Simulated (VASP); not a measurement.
# Cu3Pd (Pm-3m) in VASP: further runs

Runs on Cu3Pd. Level: PBEsol. Tasks: single point.

All numbers are computed with VASP 6.6.1; they aren't measurements. Logs are shortened: lines on timing, memory, paths and dates and some standing lists are left out, and cuts for length are marked.

## Step 1: The cell of the first run

Symmetry: Pm-3m, No. 221, cubic system. The conventional cell has a = 3.690 Å, b = 3.690 Å, c = 3.690 Å, α = 90.00°, β = 90.00°, γ = 90.00°. Cu (site symmetry 4/mmm) has 8 Cu at 2.61 Å and 4 Pd at 2.61 Å within 3.4 Å. Pd (site symmetry m-3m) has 12 Cu at 2.61 Å within 3.4 Å.

## Step 2: Single point, PBEsol

The input, INCAR:

```
ALGO     = Normal         # electronic algorithm
EDIFF    = 1E-6           # SCF threshold, eV
ENCUT    = 600            # plane-wave cutoff, eV
GGA      = PS             # functional
GGA_COMPAT= F            
ISIF     = 2              # what is computed and relaxed
ISMEAR   = 1              # smearing method
LASPH    = T              # aspherical terms in the spheres
LCHARG   = F              # write CHGCAR
LREAL    = F              # projectors in reciprocal space
LWAVE    = F              # write WAVECAR
NBANDS   = 30             # bands
NELM     = 120            # most SCF steps
PREC     = Accurate       # precision mode
SIGMA    = 0.05           # smearing width, eV
```

The input, KPOINTS:

```
k-points
0
Gamma
  6 6 6
```

The input, POSCAR:

```
Cu3Pd
1.0
    3.6900000000      0.0000000000      0.0000000000
    0.0000000000      3.6900000000      0.0000000000
    0.0000000000      0.0000000000      3.6900000000
Cu Pd
3 1
Direct
    0.0000000000      0.5000000000      0.5000000000
    0.5000000000      0.0000000000      0.5000000000
    0.5000000000      0.5000000000      0.0000000000
    0.0000000000      0.0000000000      0.0000000000
```

Potentials or basis: VASP PAW PBE potentials, release 64 (Cu, Pd).

On the command line:

```
$ cat potpaw_PBE.64/Cu/POTCAR potpaw_PBE.64/Pd/POTCAR > POTCAR
$ mpirun -np 1 vasp_std > vasp.out
```

OUTCAR:

```text
EDIFF = 1E-6
   ENCUT = 600
   GGA = PS
   ISIF = 2
   ISMEAR = 1
   LASPH = T
   LREAL = F
   NELM = 120
   PREC = Accurate

 ion  position               nearest neighbor table
   1  0.000  0.500  0.500-   2 2.61   3 2.61   4 2.61   3 2.61   4 2.61   2 2.61   4 2.61   4 2.61
                             2 2.61   3 2.61   3 2.61   2 2.61
   2  0.500  0.000  0.500-   1 2.61   3 2.61   4 2.61   3 2.61   4 2.61   1 2.61   3 2.61   3 2.61
                             1 2.61   4 2.61   4 2.61   1 2.61
   3  0.500  0.500  0.000-   1 2.61   2 2.61   4 2.61   1 2.61   2 2.61   2 2.61   4 2.61   2 2.61
                             1 2.61   4 2.61   1 2.61   4 2.61
   4  0.000  0.000  0.000-   1 2.61   2 2.61   3 2.61   1 2.61   2 2.61   1 2.61   3 2.61   1 2.61
                             2 2.61   3 2.61   2 2.61   3 2.61

  LATTYP: Found a simple cubic cell.
 ALAT       =     3.6900000000

  Lattice vectors:

 A1 = (   3.6900000000,   0.0000000000,   0.0000000000)
 A2 = (   0.0000000000,   3.6900000000,   0.0000000000)
 A3 = (   0.0000000000,   0.0000000000,   3.6900000000)

Analysis of symmetry for initial positions (statically):
=====================================================================
 Subroutine PRICEL returns:
 Original cell was already a primitive cell.

 Routine SETGRP: Setting up the symmetry group for a
 simple cubic supercell.

 Subroutine GETGRP returns: Found 48 space group operations
 (whereof 48 operations were pure point group operations)
 out of a pool of 48 trial point group operations.

The static configuration has the point symmetry O_h .

Analysis of symmetry for dynamics (positions and initial velocities):
=====================================================================
 Subroutine PRICEL returns:
 Original cell was already a primitive cell.

 Routine SETGRP: Setting up the symmetry group for a
 simple cubic supercell.

 Subroutine GETGRP returns: Found 48 space group operations
 (whereof 48 operations were pure point group operations)
 out of a pool of 48 trial point group operations.

The dynamic configuration has the point symmetry O_h .

 Subroutine INISYM returns: Found 48 space group operations
 (whereof 48 operations are pure point group operations),
 and found     1 'primitive' translations

----------------------------------------------------------------------------------------

                                     Primitive cell

  volume of cell :      50.2434

  direct lattice vectors                    reciprocal lattice vectors
     3.690000000  0.000000000  0.000000000     0.271002710  0.000000000  0.000000000
     0.000000000  3.690000000  0.000000000     0.000000000  0.271002710  0.000000000
     0.000000000  0.000000000  3.690000000     0.000000000  0.000000000  0.271002710

  length of vectors
     3.690000000  3.690000000  3.690000000     0.271002710  0.271002710  0.271002710

  position of ions in fractional coordinates (direct lattice)
     0.000000000  0.500000000  0.500000000
     0.500000000  0.000000000  0.500000000
     0.500000000  0.500000000  0.000000000
     0.000000000  0.000000000  0.000000000

  ion indices of the primitive-cell ions
   primitive index   ion index
                 1           1
                 2           2
                 3           3
                 4           4

----------------------------------------------------------------------------------------

 KPOINTS: k-points

Automatic generation of k-mesh.
 Grid dimensions read from file:
 generate k-points for:    6    6    6

 Generating k-lattice:

  Cartesian coordinates                     Fractional coordinates (reciprocal lattice)
     0.045167118  0.000000000  0.000000000     0.166666667  0.000000000  0.000000000
     0.000000000  0.045167118  0.000000000     0.000000000  0.166666667  0.000000000
     0.000000000  0.000000000  0.045167118     0.000000000  0.000000000  0.166666667

  Length of vectors
     0.045167118  0.045167118  0.045167118

  Shift w.r.t. Gamma in fractional coordinates (k-lattice)
     0.000000000  0.000000000  0.000000000

 Subroutine IBZKPT returns following result:
 ===========================================

 Found     20 irreducible k-points:

 Following reciprocal coordinates:
            Coordinates               Weight
  0.000000  0.000000  0.000000      1.000000
  0.166667  0.000000  0.000000      6.000000
  0.333333  0.000000  0.000000      6.000000
  0.500000  0.000000  0.000000      3.000000
  0.166667  0.166667  0.000000     12.000000
  0.333333  0.166667  0.000000     24.000000
[... 12 lines left out ...]
  0.500000  0.500000  0.333333      6.000000
  0.500000  0.500000  0.500000      1.000000
   k-points           NKPTS =     20   k-points in BZ     NKDIM =     20   number of bands    NBANDS=     30
   number of dos      NEDOS =    301   number of ions     NIONS =      4
   total plane-waves  NPLWV =  27000
   dimension x,y,z NGX =    30 NGY =   30 NGZ =   30
   dimension x,y,z NGXF=    60 NGYF=   60 NGZF=   60
   ions per type =               3   1
   NGX,Y,Z   is equivalent  to a cutoff of  13.52, 13.52, 13.52 a.u.
   NGXF,Y,Z  is equivalent  to a cutoff of  27.03, 27.03, 27.03 a.u.
 SYSTEM =  unknown system
   PREC   = accura    normal or accurate (medium, high low for compatibility)
   ISTART =      0    job   : 0-new  1-cont  2-samecut
   ICHARG =      2    charge: 1-file 2-atom 10-const
   ISPIN  =      1    spin polarized calculation?
   LNONCOLLINEAR =      F non collinear calculations
   LSORBIT =      F    spin-orbit coupling
   LASPH  =      T    aspherical Exc in radial PAW
   ENCUT  =  600.0 eV  44.10 Ry    6.64 a.u.   7.37  7.37  7.37*2*pi/ulx,y,z
   NELM   =    120;   NELMIN=  2; NELMDL= -5     # of ELM steps
   EDIFF  = 0.1E-05   stopping-criterion for ELM
   LREAL  =      F    real-space projection
   EDIFFG = 0.1E-04   stopping-criterion for IOM
   NSW    =      0    number of steps for IOM
   IBRION =     -1    ionic relax: 0-MD 1-quasi-New 2-CG
   NFREE  =      0    steps in history (QN), initial steepest desc. (CG)
   ISIF   =      2    stress and relaxation
   ISYM   =      2    0-nonsym 1-usesym 2-fastsym
   POTIM  = 0.5000    time-step for ionic-motion
   TEBEG  =    0.0;   TEEND  =   0.0 temperature during run
   PSTRESS=    0.0 pullay stress
   NELECT =      43.0000    total number of electrons
   NUPDOWN=      -1.0000    fix difference up-down
   EMIN   =  10.00;   EMAX   =-10.00  energy-range for DOS
   EFERMI =   0.00;   METHOD = LEGACY
   ISMEAR =     1;   SIGMA  =   0.05  broadening in eV -4-tet -1-fermi 0-gaus
   EFERMI_NEDOS =   21; number of points for ismear=-14 and -15
   IALGO  =     38    algorithm
   IMIX   =      4    mixing-type and parameters
     AMIX     =   0.40;   BMIX     =  1.00
     AMIX_MAG =   1.60;   BMIX_MAG =  1.00
  volume/ion in A,a.u.               =      12.56        84.76
  Fermi-wavevector in a.u.,A,eV,Ry     =   1.554311  2.937222 32.870084  2.415883
  Thomas-Fermi vector in A             =   2.658416
   LORBIT       =      0    0 simple, 1 ext, 2 COOP (PROOUT), +10 PAW based schemes
   GGA     = PS    functional components
   LHFCALC =     F    Hartree Fock is set to
   AEXX    =    0.0000 exact exchange contribution
   IVDW    =     0    specifies the selected vdW correction
   LEPSILON=     F    determine dielectric tensor
   LRPA    =     F    only Hartree local field effects (RPA)
 non-spin polarized calculation
 Methfessel and Paxton  Order N= 1 SIGMA  =   0.05
  energy-cutoff  :      600.00
  volume of cell :       50.24
 maximum number of plane-waves:      1743
 NGX is ok and might be reduce to    30
   NGX = 15   NGY = 15   NGZ = 15

 number of electron      43.0000039 magnetization

 Free energy of the ion-electron system (eV)
  ---------------------------------------------------
  ext. energy  EPLUGINS =         0.00000000
  ---------------------------------------------------
  free energy    TOTEN  =       -19.27120916 eV

  energy without entropy =      -19.27115011  energy(sigma->0) =      -19.27118947

 E-fermi :   7.8872     XC(G=0): -13.0264

 val. band max:        7.8471404080   @ k =   0.5000   0.5000   0.3333
 cond. band min:       7.9042244742   @ k =   0.5000   0.5000   0.1667
 fundamental gap:      0.0570840662
 Fermi energy:         7.8872390717

 k-point     1 :       0.0000    0.0000    0.0000
  band No.  band energies     occupation
      1      -0.7402      2.00000
      2       2.7686      2.00000
      3       2.7686      2.00000
      4       3.4992      2.00000
      5       3.4992      2.00000
      6       3.4992      2.00000
[... 22 lines left out ...]
     29      19.9949      0.00000
     30      19.9949      0.00000

 k-point     2 :       0.1667    0.0000    0.0000
  band No.  band energies     occupation
      1      -0.4052      2.00000
      2       2.8886      2.00000
      3       2.9245      2.00000
      4       3.5950      2.00000
      5       3.6140      2.00000
      6       3.6140      2.00000
[... 22 lines left out ...]
     29      19.4411      0.00000
     30      19.4411      0.00000

 k-point     3 :       0.3333    0.0000    0.0000
  band No.  band energies     occupation
      1       0.5506      2.00000
      2       2.8689      2.00000
      3       3.2918      2.00000
      4       3.8480      2.00000
      5       3.9527      2.00000
      6       3.9527      2.00000
[... 22 lines left out ...]
     29      18.4621      0.00000
     30      19.1186      0.00000

 k-point     4 :       0.5000    0.0000    0.0000
  band No.  band energies     occupation
      1       1.8876      2.00000
      2       1.9076      2.00000
      3       3.5197      2.00000
      4       4.0610      2.00000
      5       4.2819      2.00000
      6       4.3404      2.00000
[... 484 lines left out ...]
     29      24.2740      0.00000
     30      24.5399      0.00000

 k-point    19 :       0.5000    0.5000    0.3333
  band No.  band energies     occupation
      1       2.6691      2.00000
      2       2.7950      2.00000
      3       2.7950      2.00000
      4       3.6987      2.00000
      5       4.8723      2.00000
      6       5.0948      2.00000
[... 22 lines left out ...]
     29      25.5495      0.00000
     30      25.5563      0.00000

 k-point    20 :       0.5000    0.5000    0.5000
  band No.  band energies     occupation
      1       2.6246      2.00000
      2       2.6246      2.00000
      3       2.6246      2.00000
      4       3.6249      2.00000
      5       5.0046      2.00000
      6       5.0046      2.00000
[... 22 lines left out ...]
     29      27.4917      0.00000
     30      27.4949      0.00000

------------------------ aborting loop because EDIFF is reached ----------------------------------------

  FORCE on cell =-STRESS in cart. coord.  units (eV):
  Direction    XX          YY          ZZ          XY          YZ          ZX
  --------------------------------------------------------------------------------------
  -------------------------------------------------------------------------------------
  Total       -1.4830291     -1.4830291     -1.4830291     -0.0000000     -0.0000000      0.0000000
  in kB      -47.2912895    -47.2912895    -47.2912895     -0.0000000     -0.0000000      0.0000000
  external PRESSURE =     -47.2912895 kB  Pullay stress =       0.0000000 kB

 VOLUME and BASIS-vectors are now :
 -----------------------------------------------------------------------------
  energy-cutoff  :      600.00
  volume of cell :       50.24
      direct lattice vectors                 reciprocal lattice vectors
     3.690000000  0.000000000  0.000000000     0.271002710  0.000000000  0.000000000
     0.000000000  3.690000000  0.000000000     0.000000000  0.271002710  0.000000000
     0.000000000  0.000000000  3.690000000     0.000000000  0.000000000  0.271002710

 POSITION                                       TOTAL-FORCE (eV/Angst)
 -----------------------------------------------------------------------------------
      0.00000      1.84500      1.84500         0.000000      0.000000      0.000000
      1.84500      0.00000      1.84500         0.000000      0.000000      0.000000
      1.84500      1.84500      0.00000         0.000000      0.000000      0.000000
      0.00000      0.00000      0.00000         0.000000      0.000000      0.000000
 -----------------------------------------------------------------------------------
    total drift:                                0.000000      0.000000     -0.000000

  FREE ENERGIE OF THE ION-ELECTRON SYSTEM (eV)
  ---------------------------------------------------
  free  energy   TOTEN  =       -19.2712091570 eV

  energy  without entropy=      -19.2711501093  energy(sigma->0) =      -19.27118947
```

Run time: 37 s. Hardware: 1 thread of Intel Xeon 8481C, shared host; peak memory 0.19 GiB.

What came out:

```yaml
Free_energy: -19.2712 eV
Pressure: -4.7 GPa
Band_gap_on_the_k_mesh: zero (an odd number of electrons rules out a gap without spin polarisation)
```

Levels at points of the mesh, in eV from the Fermi level:
```tsv
k point	band 18	band 19	band 20	band 21	band 22	band 23	band 24	band 25
(0.00, 0.00, 0.00)	-0.84	-0.42	-0.42	-0.42	2.07	2.07	2.07	8.24
(0.50, 0.00, 0.00)	-1.61	-1.50	-1.20	-1.19	-0.44	6.96	6.96	7.16
(0.50, 0.50, 0.00)	-1.86	-1.59	-1.59	0.02	0.02	1.10	1.22	9.29
(0.50, 0.50, 0.50)	-0.90	-0.82	-0.75	-0.75	-0.15	-0.15	-0.15	4.89
```

Caveat: the cell stands under tension; the PAW data sets were made with another functional, which shifts forces and pressure a little.

## Step 3: Single point, PBEsol

The input, INCAR:

```
SYSTEM = Cu3Pd
PREC     = Accurate       ! precision mode
ENCUT    = 600            ! plane-wave cutoff, eV
EDIFF    = 1E-6           ! SCF threshold, eV
ISMEAR   = 1              ! smearing method
SIGMA    = 0.3            ! smearing width, eV
LREAL    = .False.        ! projectors in reciprocal space
LASPH    = .True.         ! aspherical terms in the spheres
NELM     = 120            ! most SCF steps
ALGO     = Normal         ! electronic algorithm
ISIF     = 2              ! what is computed and relaxed
LWAVE    = .False.        ! write WAVECAR
LCHARG   = .False.        ! write CHGCAR
GGA      = PS             ! functional
NBANDS   = 30             ! bands
GGA_COMPAT= .False.
```

The input, KPOINTS:

```
regular mesh
0
Gamma
  6 6 6
  0 0 0
```

POSCAR is that of step 2.

Potentials or basis: VASP PAW PBE potentials, release 64 (Cu, Pd).

On the command line:

```
$ cat potpaw_PBE.64/Cu/POTCAR potpaw_PBE.64/Pd/POTCAR > POTCAR
$ mpirun -np 1 vasp_std > vasp.out
```

Run time: 54 s. Hardware: 1 thread of Intel Xeon 8481C, shared host; peak memory 0.18 GiB.

It converged, with:

| Property | Result |
| --- | --- |
| Free energy | -19.2748 eV |
| Pressure | -4.5 GPa |
| Band gap on the k mesh | zero (an odd number of electrons rules out a gap without spin polarisation) |

Levels at points of the mesh, in eV from the Fermi level:
```csv
k point,band 19,band 20,band 21,band 22,band 23,band 24
"(0.00, 0.00, 0.00)",-0.33,-0.33,-0.33,2.13,2.13,2.13
"(0.50, 0.00, 0.00)",-1.42,-1.13,-1.11,-0.36,7.03,7.03
"(0.50, 0.50, 0.00)",-1.52,-1.52,0.09,0.09,1.17,1.30
"(0.50, 0.50, 0.50)",-0.76,-0.67,-0.67,-0.09,-0.09,-0.09
```

Caveat: the cell stands under tension; the PAW data sets were made with another functional, which shifts forces and pressure a little.

The gap in the log of VASP goes by the Fermi energy; the results here count the filled bands.